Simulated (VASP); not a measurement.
## HfS2: the band gap up a ladder of functionals

How far up the ladder of functionals must one climb to get the gap of HfS2 right? The levels: LDA, PBEsol, PBE, TB-mBJ, HSE06, PBE0, PBE-EpsX, PBE + SOC, HSE06 + SOC and TB-mBJ + SOC. LASPH is on for some levels and off for others; the table marks which. The start is a computed cell from the Materials Project.

Main program and level: VASP 6.6.1; LDA; plane waves and PAW (Hf_pv, S), in the first sound run; inputs show where later runs differ.

Experimental background.

For HfS2, 1T layered (bulk crystal), “Stress-Tuned Optical Transitions in Layered 1T-MX2 (M=Hf, Zr, Sn; X=S, Se) Crystals” (2022, pmc:9565717) quotes earlier work: band gap (fundamental indirect gap, first of three quoted experimental values) 1.96 eV [Literature value, temperature not stated; other quoted experiments give 1.80 and 1.87 eV.].

## (1) Set-up

The structure is trigonal, space group P-3m1 (No. 164). Conventional cell: a = 3.640 Å, b = 3.640 Å, c = 6.056 Å, α = 90.00°, β = 90.00°, γ = 120.00°. Nearest to Hf lie 6 S at 2.54 Å. Nearest to S lie 3 Hf at 2.54 Å. Farther neighbours and most contacts between anions are not listed.

As a file:

```xyz
3
Lattice="3.6397 0.0000 0.0000 -1.8198 3.1520 0.0000 0.0000 0.0000 6.0556" Properties=species:S:1:pos:R:3 pbc="T T T"
Hf    0.0000    0.0000    0.0000
S     1.8198    1.0507    4.6262
S     0.0000    2.1014    1.4294
```

## (2) Bands with LDA, k 4×4×3

Levels along the symmetry lines show where the bands peak and cross; KPOINTS_OPT computes them in the converged potential. LDA, the lowest rung, knows the local density alone.

INCAR

```
SYSTEM = HfS2
PREC = Accurate
ENCUT = 400
EDIFF = 1E-06
NELM = 100
ISMEAR = 0
SIGMA = 0.02
LREAL = .FALSE.
ALGO = Normal
GGA = CA
NBANDS = 24
LORBIT = 11
LWAVE = .FALSE.
LCHARG = .FALSE.
KPAR = 4
```

POSCAR

```
HfS2
1.0
    3.6396641800      0.0000000000      0.0000000000
   -1.8198320900      3.1520416411      0.0000000000
    0.0000000000      0.0000000000      6.0555624700
Hf S
1 2
Direct
    0.0000000000      0.0000000000      0.0000000000
    0.6666666700      0.3333333300      0.7639520500
    0.3333333300      0.6666666700      0.2360479500
```

KPOINTS

```
Automatic mesh
0
Gamma
4 4 3
0 0 0
```

KPOINTS_OPT

```
Line mode
16
Line-mode
Reciprocal
  0.00000000   0.00000000   0.00000000 GAMMA
  0.50000000   0.00000000   0.00000000 M

  0.50000000   0.00000000   0.00000000 M
  0.33333333   0.33333333   0.00000000 K

  0.33333333   0.33333333   0.00000000 K
  0.00000000   0.00000000   0.00000000 GAMMA

  0.00000000   0.00000000   0.00000000 GAMMA
  0.00000000   0.00000000   0.50000000 A

  0.00000000   0.00000000   0.50000000 A
  0.50000000   0.00000000   0.50000000 L

  0.50000000   0.00000000   0.50000000 L
  0.33333333   0.33333333   0.50000000 H

  0.33333333   0.33333333   0.50000000 H
  0.00000000   0.00000000   0.50000000 A

  0.50000000   0.00000000   0.50000000 L
  0.50000000   0.00000000   0.00000000 M

  0.33333333   0.33333333   0.00000000 K
  0.33333333   0.33333333   0.50000000 H
```

PAW data sets: Hf_pv and S (PBE family, release 64).

On the command line:

```sh
$ mpirun -np 4 vasp_std
```

Numbers of over 12 decimals in the logs are rounded to 6 here.

The log of the run:

```text
[banner, memory and clock lines left out]
running    4 mpi-ranks, on    1 nodes
 distrk:  each k-point on    1 cores,    4 groups
 distr:  one band on    1 cores,    1 groups

 POSCAR found type information on POSCAR HfS
 POSCAR found :  2 types and       3 ions
|                                                                             |
|               ----> ADVICE to this user running VASP <----                  |
|                                                                             |
|     You enforced a specific xc type in the INCAR file but a different       |
|     [... a line on the potential file left out ...]
|     I HOPE YOU KNOW WHAT YOU ARE DOING!                                     |
|                                                                             |

 LDA part: xc-table for (Slater(with rela. corr.)+CA(PZ))
 , standard interpolation
 POSCAR, INCAR and KPOINTS ok, starting setup
 FFT: planning ... GRIDC
 FFT: planning ... GRID_SOFT
 FFT: planning ... GRID
 WAVECAR not read
 entering main loop
       N       E                     dE             d eps       ncg     rms          rms(c)
DAV:   1     0.716231482459E+02    0.71623E+02   -0.90134E+03   440   0.659E+02
DAV:   2    -0.222248129165E+02   -0.93848E+02   -0.90637E+02   568   0.173E+02
DAV:   3    -0.265685493401E+02   -0.43437E+01   -0.43250E+01   560   0.319E+01
DAV:   4    -0.266233655168E+02   -0.54816E-01   -0.54808E-01   536   0.422E+00
DAV:   5    -0.266244197018E+02   -0.10542E-02   -0.10542E-02   584   0.559E-01    0.500E+01
DAV:   6    -0.249230674146E+02    0.17014E+01   -0.29956E+00   512   0.739E+00    0.363E+01
DAV:   7    -0.248506471517E+02    0.72420E-01   -0.12119E+00   560   0.558E+00    0.375E+00
DAV:   8    -0.247928837913E+02    0.57763E-01   -0.22499E-01   480   0.223E+00    0.142E+00
DAV:   9    -0.247873147777E+02    0.55690E-02   -0.27911E-02   544   0.846E-01    0.643E-01
DAV:  10    -0.247876382483E+02   -0.32347E-03   -0.47664E-03   520   0.294E-01    0.401E-01
DAV:  11    -0.247876509920E+02   -0.12744E-04   -0.12499E-04   552   0.587E-02    0.101E-01
DAV:  12    -0.247876387461E+02    0.12246E-04   -0.30071E-05   536   0.278E-02    0.177E-02
DAV:  13    -0.247876392687E+02   -0.52257E-06   -0.62677E-06   536   0.101E-02
   1 F= -.24787639E+02 E0= -.24787639E+02  d E =-.111912E-32
 Start KPOINTS_OPT (optional k-point list driver)
k-point batch [1-9\144]
       N       E                     dE             ncg
DAV:   1    -0.866047275005E+03   -0.18650E+04      432
DAV:   2    -0.172123813605E+04   -0.85519E+03      552
DAV:   3    -0.176329071352E+04   -0.42053E+02      576
DAV:   4    -0.176381741758E+04   -0.52670E+00      528
DAV:   5    -0.176382771344E+04   -0.10296E-01      616
DAV:   6    -0.176382795511E+04   -0.24167E-03      544
DAV:   7    -0.176382796236E+04   -0.72478E-05      608
DAV:   8    -0.176382796256E+04   -0.20410E-06      408
[...]
k-point batch [136-144\144]
       N       E                     dE             ncg
DAV:   1    -0.909558512454E+03   -0.77811E+04      432
DAV:   2    -0.178918234082E+04   -0.87962E+03      560
DAV:   3    -0.183034589843E+04   -0.41164E+02      584
DAV:   4    -0.183081593818E+04   -0.47004E+00      544
DAV:   5    -0.183082463541E+04   -0.86972E-02      584
DAV:   6    -0.183082484840E+04   -0.21299E-03      520
DAV:   7    -0.183082485466E+04   -0.62552E-05      600
DAV:   8    -0.183082485482E+04   -0.16733E-06      384
```

Elapsed: 25 s, on 4 MPI ranks of AMD EPYC 7R43, shared host; peak memory 0.54 GiB; 95 s of CPU time.

Lines that name or quote the potential files are left out of all logs, and their timing lines are given in words.

From OUTCAR (step 2):

```text
ion  position               nearest neighbor table
   1  0.000  0.000  0.000-   2 2.54   3 2.54   3 2.54   2 2.54   2 2.54   3 2.54
   2  0.667  0.333  0.764-   1 2.54   1 2.54   1 2.54
   3  0.333  0.667  0.236-   1 2.54   1 2.54   1 2.54

  LATTYP: Found a hexagonal cell.
 ALAT       =     3.6396641800
 C/A-ratio  =     1.6637695596

 Subroutine GETGRP returns: Found 12 space group operations
 (whereof 12 operations were pure point group operations)

The static configuration has the point symmetry D_3d.

 Found      9 irreducible k-points:

   k-points           NKPTS =      9   k-points in BZ     NKDIM =      9   number of bands    NBANDS=     24

   dimension x,y,z NGX =    24 NGY =   24 NGZ =   40
   dimension x,y,z NGXF=    48 NGYF=   48 NGZF=   80

   ENCUT  =  400.0 eV  29.40 Ry    5.42 a.u.   5.94  5.94  9.88*2*pi/ulx,y,z

   NELECT =      22.0000    total number of electrons

 k-points in reciprocal lattice and weights: Automatic mesh
   0.00000000  0.00000000  0.00000000       0.021
   0.25000000 -0.00000000  0.00000000       0.125
   0.50000000 -0.00000000  0.00000000       0.062
   0.25000000  0.25000000  0.00000000       0.125
   0.00000000  0.00000000  0.33333333       0.042
   0.25000000 -0.00000000  0.33333333       0.125
   0.00000000  0.25000000  0.33333333       0.125
   0.50000000 -0.00000000  0.33333333       0.125
   0.25000000  0.25000000  0.33333333       0.250

 average (electrostatic) potential at core
       1 -39.3338       2 -87.5634       3 -87.5634

 E-fermi :   2.8199

 k-point     1 :       0.0000    0.0000    0.0000
  band No.  band energies     occupation
    ...
      7      -0.1119      2.00000
      8      -0.1119      2.00000
      9       2.6083      2.00000
     10       2.6547      2.00000
     11       2.6547      2.00000
     12       4.5096      0.00000
     13       4.5096      0.00000
     14       5.1737      0.00000
     15       7.9027      0.00000
     16       8.1914      0.00000
    ...

 k-point     2 :       0.2500   -0.0000    0.0000
  band No.  band energies     occupation
    ...
      7      -0.5720      2.00000
      8       0.0330      2.00000
      9       0.1746      2.00000
     10       1.6761      2.00000
     11       2.2914      2.00000
     12       4.2032      0.00000
     13       5.7660      0.00000
     14       6.0309      0.00000
     15       8.0118      0.00000
     16       8.3370      0.00000
    ...

 k-point     3 :       0.5000   -0.0000    0.0000
  band No.  band energies     occupation
    ...
      7      -0.1795      2.00000
      8       0.2035      2.00000
      9       0.2251      2.00000
     10       0.8919      2.00000
     11       1.4477      2.00000
     12       3.8394      0.00000
     13       6.5253      0.00000
     14       6.5397      0.00000
     15       8.8431      0.00000
     16       9.0710      0.00000
    ...

  Total       -1.7037565     -1.7037565     -1.3232225      0.0000000      0.0000000      0.0000000
  in kB      -39.2925628    -39.2925628    -30.5165702      0.0000000      0.0000000      0.0000000
  external PRESSURE =     -36.3672320 kB  Pullay stress =       0.0000000 kB

  energy-cutoff  :      400.00
  volume of cell :       69.47
      direct lattice vectors                 reciprocal lattice vectors
     3.639664180  0.000000000  0.000000000     0.274750623  0.158627346  0.000000000
    -1.819832090  3.152041641  0.000000000     0.000000000  0.317254692  0.000000000
     0.000000000  0.000000000  6.055562470     0.000000000  0.000000000  0.165137426

 POSITION                                       TOTAL-FORCE (eV/Angst)
 -----------------------------------------------------------------------------------
      0.00000      0.00000      0.00000         0.000000      0.000000      0.000000
      1.81983      1.05068      4.62616        -0.000000      0.000000      0.239567
     -0.00000      2.10136      1.42940         0.000000     -0.000000     -0.239567
 -----------------------------------------------------------------------------------
    total drift:                               -0.000000     -0.000000      0.000000

  FREE ENERGIE OF THE ION-ELECTRON SYSTEM (eV)
  ---------------------------------------------------
  free  energy   TOTEN  =       -24.7876392687 eV

  energy  without entropy=      -24.7876392687  energy(sigma->0) =      -24.78763927

 total charge
# of ion       s       p       d       tot
------------------------------------------
    1        0.305   6.550   1.468   8.323
    2        1.329   2.399   0.000   3.728
    3        1.329   2.399   0.000   3.728
--------------------------------------------------
tot          2.963  11.347   1.468  15.779

[... 3 further parts left out ...]
```

Spin-orbit coupling is off here; with elements this heavy it splits and shifts levels by tenths of an eV or more. Harder data sets than Hf_pv exist (the GW ones), and pressures, volumes and forces can shift noticeably with them. The PAW data sets were made with PBE, though LDA sets exist; this is a small mismatch. At this level the cell is under a tension of 3.6 GPa, so at these settings it is away from equilibrium.

Numbers from this step:

* SCF cycles: 13
* electrons: 22
* bands: 24
* irreducible k-points: 9
* symmetry operations: 12
* free energy (TOTEN): -24.79 eV
* Fermi energy: 2.820 eV
* pressure: -3.637 GPa
* metallic: no
* least gap on mesh and path: 1.003 eV
* least direct gap on mesh and path: 1.799 eV
* valence top at k: 0.06667, 0.06667, 0
* conduction bottom at k: 0.5, 0, 0.5
* least direct gap at k: 0.1667, 0, 0

Electronic bands along the path, in eV, zero at the valence-band top; v1 is the highest filled band, c1 the lowest empty one:

```tsv
point	v4	v3	v2	v1	c1	c2	c3	c4
Γ	-2.79	-0.07	-0.02	-0.02	1.83	1.83	2.50	5.22
0.53 of the way	-2.80	-2.49	-1.05	-0.49	1.48	3.17	3.43	5.44
M	-2.48	-2.45	-1.79	-1.23	1.16	3.85	3.86	6.16
0.53 of the way	-2.58	-2.24	-2.15	-1.59	2.10	3.55	3.68	5.52
K	-3.50	-2.06	-2.06	-1.62	2.41	3.58	3.58	5.57
0.47 of the way	-3.13	-2.38	-1.75	-0.60	2.10	2.76	3.90	4.83
Γ	-2.79	-0.07	-0.02	-0.02	1.83	1.83	2.50	5.22
0.47 of the way	-2.78	-0.78	-0.07	-0.07	1.82	1.82	2.66	5.65
A	-2.77	-1.69	-0.12	-0.12	1.80	1.80	2.76	5.84
0.47 of the way	-2.53	-2.16	-0.95	-0.75	1.49	3.04	3.66	4.80
L	-2.59	-2.33	-1.05	-0.90	1.00	3.84	3.90	5.66
0.47 of the way	-2.47	-2.43	-1.78	-1.15	1.71	3.64	3.70	5.48
H	-3.65	-2.05	-1.78	-1.78	2.57	3.27	3.27	6.13
0.53 of the way	-2.62	-2.02	-1.58	-0.70	2.25	2.34	3.95	5.06
A	-2.77	-1.69	-0.12	-0.12	1.80	1.80	2.76	5.84
jump to L	-2.59	-2.33	-1.05	-0.90	1.00	3.84	3.90	5.66
0.53 of the way	-2.53	-2.37	-1.37	-1.15	1.11	3.84	3.87	5.75
M	-2.48	-2.45	-1.79	-1.23	1.16	3.85	3.86	6.16
jump to K	-3.50	-2.06	-2.06	-1.62	2.41	3.58	3.58	5.57
0.47 of the way	-3.57	-1.93	-1.93	-1.81	2.49	3.44	3.44	5.81
H	-3.65	-2.05	-1.78	-1.78	2.57	3.27	3.27	6.13
```

Of the projections kept (Hf, S), the largest for each band there; the rest of the weight can lie on other orbitals:

```tsv
point	v4	v3	v2	v1	c1	c2	c3	c4
Γ	S 0.53	S 0.98	S 0.93	S 0.93	Hf 0.98	Hf 0.98	Hf 0.90	S 0.70
M	S 0.58	S 0.62	S 0.85	S 0.82	Hf 0.77	Hf 1.00	Hf 0.97	Hf 0.89
K	S 0.61	S 0.72	S 0.72	S 0.76	Hf 0.98	Hf 0.78	Hf 0.78	Hf 0.88
Γ	S 0.53	S 0.98	S 0.93	S 0.93	Hf 0.98	Hf 0.98	Hf 0.90	S 0.70
A	S 0.52	S 0.97	S 0.93	S 0.93	Hf 0.98	Hf 0.98	Hf 0.81	Hf 0.62
L	S 0.59	S 0.64	S 0.81	S 0.85	Hf 0.84	Hf 1.00	Hf 0.97	Hf 0.61
```

Force by atom:

```tsv
atom	x (eV/Å)	y (eV/Å)	z (eV/Å)	size
Hf1	0.000	0.000	0.000	0.000
S2	0.000	0.000	0.240	0.240
S3	0.000	0.000	-0.240	0.240
```

The gap is 1.00 eV, indirect.

(Part 1 of 6 ends here.)

[Lines on the potential files, build, host, timing and source positions are cut from VASP's logs without a mark.]

[Logs are printed without paths, hosts, clocks, repeated set-up lines and the standing remarks that a program may print on its own settings, such as how far it seeks lower states.]

[Hosts, paths, dates, database ids (printed as entryN), source tags and the programs' standing remarks are cut or masked in the printed files.]

[A measured line is paired with the nearest computed mode of its activity, which favours agreement.]

[In band tables of VASP the shares of atoms and orbitals are scaled to a sum of 1 inside the atoms' spheres.]
